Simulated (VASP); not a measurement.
# YIr2 (Fd-3m) in VASP: a series of runs

YIr2 is run at these levels: PBEsol; tasks: relaxation of cell and atoms.

Program: VASP 6.6.1. These are calculated values, not measurements. Logs are shortened: lines on timing, memory, paths and dates and some standing lists are left out, and cuts for length are marked.

### 1 The cell of the first run

The structure is cubic, space group Fd-3m (No. 227). Conventional cell: a = 7.223 Å, b = 7.223 Å, c = 7.223 Å, α = 90.00°, β = 90.00°, γ = 90.00°. Y (site symmetry -43m) has 12 Ir at 2.99 Å and 4 Y at 3.13 Å within 3.9 Å. Ir (site symmetry -3m) has 6 Ir at 2.55 Å and 6 Y at 2.99 Å within 3.4 Å.

### 2 Relaxation of cell and atoms, PBEsol, target pressure 30 GPa, at which the enthalpy is minimised

Contents of INCAR:

```
PREC = Accurate
ENCUT = 600
EDIFF = 1E-6
ISMEAR = 0
SIGMA = 0.1
LREAL = F
LASPH = T
NELM = 100
ALGO = Fast
ISIF = 3
LWAVE = F
LCHARG = F
GGA = PS
IBRION = 2
NSW = 70
EDIFFG = -0.008
PSTRESS = 300.0
```

Contents of KPOINTS:

```
regular mesh
0
Gamma
  8 8 8
```

Contents of POSCAR:

```
YIr2
1.0
    0.0000000000      3.6113706973      3.6113706973
    3.6113706973      0.0000000000      3.6113706973
    3.6113706973      3.6113706973      0.0000000000
Y Ir
2 4
Direct
    0.5000000000      0.5000000000      0.5000000000
    0.7500000000      0.7500000000      0.7500000000
    0.1250000000      0.1250000000      0.1250000000
    0.6250000000      0.1250000000      0.1250000000
    0.1250000000      0.1250000000      0.6250000000
    0.1250000000      0.6250000000      0.1250000000
```

Potentials or basis: VASP PAW PBE potentials, release 64 (Y_sv, Ir).

On the command line:

```sh
> cat potpaw_PBE.64/Y_sv/POTCAR potpaw_PBE.64/Ir/POTCAR > POTCAR
> mpirun -np 1 vasp_std > vasp.out
```

OUTCAR:

```text
PREC = Accurate
   ENCUT = 600
   EDIFF = 1E-6
   ISMEAR = 0
   LREAL = F
   LASPH = T
   NELM = 100
   ISIF = 3
   GGA = PS
   IBRION = 2
   NSW = 70
   EDIFFG = -0.008
   PSTRESS = 300.0

 ion  position               nearest neighbor table
   1  0.500  0.500  0.500-   3 2.99   5 2.99   6 2.99   3 2.99   4 2.99   5 2.99   3 2.99   4 2.99
                             6 2.99   4 2.99   5 2.99   6 2.99   2 3.13   2 3.13   2 3.13   2 3.13
   2  0.750  0.750  0.750-   4 2.99   5 2.99   6 2.99   3 2.99   4 2.99   6 2.99   3 2.99   4 2.99
                             5 2.99   3 2.99   5 2.99   6 2.99   1 3.13   1 3.13   1 3.13   1 3.13
   3  0.125  0.125  0.125-   4 2.55   5 2.55   6 2.55   5 2.55   6 2.55   4 2.55   1 2.99   2 2.99
                             1 2.99   2 2.99   1 2.99   2 2.99
   4  0.625  0.125  0.125-   3 2.55   5 2.55   6 2.55   3 2.55   5 2.55   6 2.55   2 2.99   1 2.99
                             1 2.99   2 2.99   2 2.99   1 2.99
   5  0.125  0.125  0.625-   3 2.55   3 2.55   4 2.55   6 2.55   6 2.55   4 2.55   1 2.99   2 2.99
                             1 2.99   2 2.99   1 2.99   2 2.99
   6  0.125  0.625  0.125-   3 2.55   5 2.55   3 2.55   4 2.55   5 2.55   4 2.55   2 2.99   1 2.99
                             2 2.99   2 2.99   1 2.99   1 2.99

  LATTYP: Found a face centered cubic cell.
 ALAT       =     7.2227413946

  Lattice vectors:

 A1 = (   0.0000000000,   3.6113706973,   3.6113706973)
 A2 = (   3.6113706973,   0.0000000000,   3.6113706973)
 A3 = (   3.6113706973,   3.6113706973,   0.0000000000)

Analysis of symmetry for initial positions (statically):
=====================================================================
 Subroutine PRICEL returns:
 Original cell was already a primitive cell.

 Routine SETGRP: Setting up the symmetry group for a
 face centered cubic supercell.

 Subroutine GETGRP returns: Found 48 space group operations
 (whereof 24 operations were pure point group operations)
 out of a pool of 48 trial point group operations.

The static configuration has the point symmetry T_d .
 The point group associated with its full space group is O_h .

Analysis of symmetry for dynamics (positions and initial velocities):
=====================================================================
 Subroutine PRICEL returns:
 Original cell was already a primitive cell.

 Routine SETGRP: Setting up the symmetry group for a
 face centered cubic supercell.

 Subroutine GETGRP returns: Found 48 space group operations
 (whereof 24 operations were pure point group operations)
 out of a pool of 48 trial point group operations.

The dynamic configuration has the point symmetry T_d .
 The point group associated with its full space group is O_h .

 Subroutine INISYM returns: Found 48 space group operations
 (whereof 24 operations are pure point group operations),
 and found     1 'primitive' translations

----------------------------------------------------------------------------------------

                                     Primitive cell

  volume of cell :      94.1990

  direct lattice vectors                    reciprocal lattice vectors
     0.000000000  3.611370697  3.611370697    -0.138451586  0.138451586  0.138451586
     3.611370697  0.000000000  3.611370697     0.138451586 -0.138451586  0.138451586
     3.611370697  3.611370697  0.000000000     0.138451586  0.138451586 -0.138451586

  length of vectors
     5.107249419  5.107249419  5.107249419     0.239805181  0.239805181  0.239805181

  position of ions in fractional coordinates (direct lattice)
     0.500000000  0.500000000  0.500000000
     0.750000000  0.750000000  0.750000000
     0.125000000  0.125000000  0.125000000
     0.625000000  0.125000000  0.125000000
     0.125000000  0.125000000  0.625000000
     0.125000000  0.625000000  0.125000000

  ion indices of the primitive-cell ions
   primitive index   ion index
                 1           1
                 2           2
                 3           3
                 4           4
                 5           5
                 6           6

----------------------------------------------------------------------------------------

 KPOINTS: regular mesh

Automatic generation of k-mesh.
 Grid dimensions read from file:
 generate k-points for:    8    8    8

 Generating k-lattice:

  Cartesian coordinates                     Fractional coordinates (reciprocal lattice)
    -0.017306448  0.017306448  0.017306448     0.125000000  0.000000000  0.000000000
     0.017306448 -0.017306448  0.017306448     0.000000000  0.125000000  0.000000000
     0.017306448  0.017306448 -0.017306448     0.000000000  0.000000000  0.125000000

  Length of vectors
     0.029975648  0.029975648  0.029975648

  Shift w.r.t. Gamma in fractional coordinates (k-lattice)
     0.000000000  0.000000000  0.000000000

 Subroutine IBZKPT returns following result:
 ===========================================

 Found     29 irreducible k-points:

 Following reciprocal coordinates:
            Coordinates               Weight
  0.000000  0.000000  0.000000      1.000000
  0.125000  0.000000  0.000000      8.000000
  0.250000  0.000000  0.000000      8.000000
  0.375000  0.000000  0.000000      8.000000
  0.500000  0.000000  0.000000      4.000000
  0.125000  0.125000  0.000000      6.000000
[... 16 lines left out ...]
  0.500000  0.250000  0.125000     48.000000
 -0.375000  0.250000  0.125000     24.000000
 [... further k-points ...]
   k-points           NKPTS =     29   k-points in BZ     NKDIM =     29   number of bands    NBANDS=     34
   number of dos      NEDOS =    301   number of ions     NIONS =      6
   total plane-waves  NPLWV =  74088
   dimension x,y,z NGX =    42 NGY =   42 NGZ =   42
   dimension x,y,z NGXF=    84 NGYF=   84 NGZF=   84
   ions per type =               2   4
   NGX,Y,Z   is equivalent  to a cutoff of  13.67, 13.67, 13.67 a.u.
   NGXF,Y,Z  is equivalent  to a cutoff of  27.34, 27.34, 27.34 a.u.
 SYSTEM =  unknown system
   PREC   = accura    normal or accurate (medium, high low for compatibility)
   ISTART =      0    job   : 0-new  1-cont  2-samecut
   ICHARG =      2    charge: 1-file 2-atom 10-const
   ISPIN  =      1    spin polarized calculation?
   LNONCOLLINEAR =      F non collinear calculations
   LSORBIT =      F    spin-orbit coupling
   LASPH  =      T    aspherical Exc in radial PAW
   ENCUT  =  600.0 eV  44.10 Ry    6.64 a.u.  10.20 10.20 10.20*2*pi/ulx,y,z
   NELM   =    100;   NELMIN=  2; NELMDL= -5     # of ELM steps
   EDIFF  = 0.1E-05   stopping-criterion for ELM
   LREAL  =      F    real-space projection
   EDIFFG = -.8E-02   stopping-criterion for IOM
   NSW    =     70    number of steps for IOM
   IBRION =      2    ionic relax: 0-MD 1-quasi-New 2-CG
   NFREE  =      1    steps in history (QN), initial steepest desc. (CG)
   ISIF   =      3    stress and relaxation
   ISYM   =      2    0-nonsym 1-usesym 2-fastsym
   POTIM  = 0.5000    time-step for ionic-motion
   TEBEG  =    0.0;   TEEND  =   0.0 temperature during run
   PSTRESS=  300.0 pullay stress
   NELECT =      58.0000    total number of electrons
   NUPDOWN=      -1.0000    fix difference up-down
   EMIN   =  10.00;   EMAX   =-10.00  energy-range for DOS
   EFERMI =   0.00;   METHOD = LEGACY
   ISMEAR =     0;   SIGMA  =   0.10  broadening in eV -4-tet -1-fermi 0-gaus
   EFERMI_NEDOS =   21; number of points for ismear=-14 and -15
   IALGO  =     68    algorithm
   IMIX   =      4    mixing-type and parameters
     AMIX     =   0.40;   BMIX     =  1.00
     AMIX_MAG =   1.60;   BMIX_MAG =  1.00
  volume/ion in A,a.u.               =      15.70       105.95
  Fermi-wavevector in a.u.,A,eV,Ry     =   1.392736  2.631889 26.391400  1.939713
  Thomas-Fermi vector in A             =   2.516450
   LORBIT       =      0    0 simple, 1 ext, 2 COOP (PROOUT), +10 PAW based schemes
   GGA     = PS    functional components
   LHFCALC =     F    Hartree Fock is set to
   AEXX    =    0.0000 exact exchange contribution
   IVDW    =     0    specifies the selected vdW correction
   LEPSILON=     F    determine dielectric tensor
   LRPA    =     F    only Hartree local field effects (RPA)
 conjugate gradient relaxation of ions
 non-spin polarized calculation
 RMM-DIIS sequential band-by-band and
 Gauss-broadening in eV      SIGMA  =   0.10
  energy-cutoff  :      600.00
  volume of cell :       94.20
 maximum number of plane-waves:      3172
 NGX is ok and might be reduce to    42
   NGX = 21   NGY = 21   NGZ = 21

--------------------------------------- Ionic step        1  -------------------------------------------

 number of electron      58.0000001 magnetization

 Free energy of the ion-electron system (eV)
  ---------------------------------------------------
  ext. energy  EPLUGINS =         0.00000000
  ---------------------------------------------------
  free energy    TOTEN  =       -56.75883090 eV

  energy without entropy =      -56.74633658  energy(sigma->0) =      -56.75258374

------------------------ aborting loop because EDIFF is reached ----------------------------------------

  FORCE on cell =-STRESS in cart. coord.  units (eV):
  Direction    XX          YY          ZZ          XY          YZ          ZX
  --------------------------------------------------------------------------------------
  -------------------------------------------------------------------------------------
  Total       18.4949226     18.4949226     18.4949226      0.0000000     -0.0000000      0.0000000
  in kB      314.5697054    314.5697054    314.5697054      0.0000000     -0.0000000      0.0000000
  external PRESSURE =      14.5697054 kB  Pullay stress =     300.0000000 kB

 VOLUME and BASIS-vectors are now :
 -----------------------------------------------------------------------------
  energy-cutoff  :      600.00
  volume of cell :       94.20
      direct lattice vectors                 reciprocal lattice vectors
     0.000000000  3.611370697  3.611370697    -0.138451586  0.138451586  0.138451586
     3.611370697  0.000000000  3.611370697     0.138451586 -0.138451586  0.138451586
     3.611370697  3.611370697  0.000000000     0.138451586  0.138451586 -0.138451586
[... 54 lines left out ...]
  FREE ENERGIE OF THE ION-ELECTRON SYSTEM (eV)
  ---------------------------------------------------
  free  energy   TOTEN  =       -57.0999631465 eV

  energy  without entropy=      -57.0870973502  energy(sigma->0) =      -57.09353025

  enthalpy is  TOTEN    =       -39.0946855067 eV   P V=       18.0052776398

--------------------------------------- Ionic step        3  -------------------------------------------

 number of electron      58.0000001 magnetization

 Free energy of the ion-electron system (eV)
  ---------------------------------------------------
  ext. energy  EPLUGINS =         0.00000000
  ---------------------------------------------------
  free energy    TOTEN  =       -56.83417403 eV

  energy without entropy =      -56.82159468  energy(sigma->0) =      -56.82788435

 E-fermi :   8.4550     XC(G=0): -13.1727

 val. band max:        8.4539833146   @ k =   0.2500   0.1250   0.0000
 cond. band min:       8.4602501986   @ k =   0.1250   0.1250   0.0000
 fundamental gap:      0.0062668840
 Fermi energy:         8.4549849731

 k-point     1 :       0.0000    0.0000    0.0000
  band No.  band energies     occupation
      1     -33.3738      2.00000
      2     -33.1431      2.00000
      3     -13.7696      2.00000
      4     -13.7696      2.00000
      5     -13.7696      2.00000
      6     -13.2038      2.00000
[... 877 lines left out ...]
     33      10.3808      0.00000
     34      10.4281      0.00000

 [... further k-points ...]
[... 5 lines left out ...]
  --------------------------------------------------------------------------------------
  -------------------------------------------------------------------------------------
  Total       17.7149526     17.7149526     17.7149526     -0.0000000      0.0000000      0.0000000
  in kB      300.0517923    300.0517923    300.0517923     -0.0000000      0.0000000      0.0000000
  external PRESSURE =       0.0517923 kB  Pullay stress =     300.0000000 kB

 VOLUME and BASIS-vectors are now :
 -----------------------------------------------------------------------------
  energy-cutoff  :      600.00
  volume of cell :       94.59
      direct lattice vectors                 reciprocal lattice vectors
     0.000000000  3.616386049  3.616386049    -0.138259576  0.138259576  0.138259576
     3.616386049 -0.000000000  3.616386049     0.138259576 -0.138259576  0.138259576
     3.616386049  3.616386049 -0.000000000     0.138259576  0.138259576 -0.138259576

 POSITION                                       TOTAL-FORCE (eV/Angst)
 -----------------------------------------------------------------------------------
      3.61639      3.61639      3.61639        -0.000000      0.000000     -0.000000
      5.42458      5.42458      5.42458         0.000000      0.000000      0.000000
      0.90410      0.90410      0.90410        -0.000000     -0.000000     -0.000000
      0.90410      2.71229      2.71229        -0.000000     -0.000000     -0.000000
      2.71229      2.71229      0.90410        -0.000000     -0.000000     -0.000000
      2.71229      0.90410      2.71229        -0.000000     -0.000000     -0.000000
 -----------------------------------------------------------------------------------
    total drift:                               -0.000000     -0.000000      0.000000

  FREE ENERGIE OF THE ION-ELECTRON SYSTEM (eV)
  ---------------------------------------------------
  free  energy   TOTEN  =       -56.8341740319 eV

  energy  without entropy=      -56.8215946765  energy(sigma->0) =      -56.82788435

  enthalpy is  TOTEN    =       -39.1222792536 eV   P V=       17.7118947782

 reached required accuracy - stopping structural energy minimisation
```

Wall time 4.1 min (1 thread of Intel Xeon 6975P-C (Granite Rapids), shared host); peak memory 0.34 GiB.

What came out:

```yaml
Free_energy: -56.8342 eV
Relaxed_volume: 15.77 Å³/atom
Relaxed_cell: a = 5.114 Å, b = 5.114 Å, c = 5.114 Å, α = 60.00°, β = 60.00°, γ = 60.00°
Space_group_after_relaxing_to_0.1_Å: Fd-3m (No. 227)
Energy_change_on_relaxing_the_run_minimises_the_enthalpy: -12.6 meV/atom
Ionic_steps: 3
Pressure_after_relaxing: 30.0 GPa
Band_gap_on_the_k_mesh: zero (bands 29 and 30 overlap by 0.68 eV)
```

Step by step:
```tsv
step	energy change (eV)	largest force (eV/Å)	pressure (GPa)	volume (Å³)
1	0.0000	0.0000	31.46	94.20
2	-0.3411	0.0000	24.45	96.16
3	-0.0753	0.0000	30.01	94.59
```

Final structure:
```yaml
crystal:
  lattice:
    - [0.00000, 3.61639, 3.61639]
    - [3.61639, 0.00000, 3.61639]
    - [3.61639, 3.61639, 0.00000]
  atoms:
    - { symbol: Y, position: [0.50000, 0.50000, 0.50000] }
    - { symbol: Y, position: [0.75000, 0.75000, 0.75000] }
    - { symbol: Ir, position: [0.12500, 0.12500, 0.12500] }
    - { symbol: Ir, position: [0.62500, 0.12500, 0.12500] }
    - { symbol: Ir, position: [0.12500, 0.12500, 0.62500] }
    - { symbol: Ir, position: [0.12500, 0.62500, 0.12500] }
```

Caveat: the cell is relaxed towards a set pressure, so the run minimises the enthalpy, not the energy; the PAW data sets were made with another functional, which shifts forces and pressure a little; spin-orbit coupling is left out, which moves the levels of the heavy elements. Zero-point motion and thermal expansion aren't in these numbers.

[end of part 1 of 2]

The gap in the log of VASP goes by the Fermi energy; the results here count the filled bands.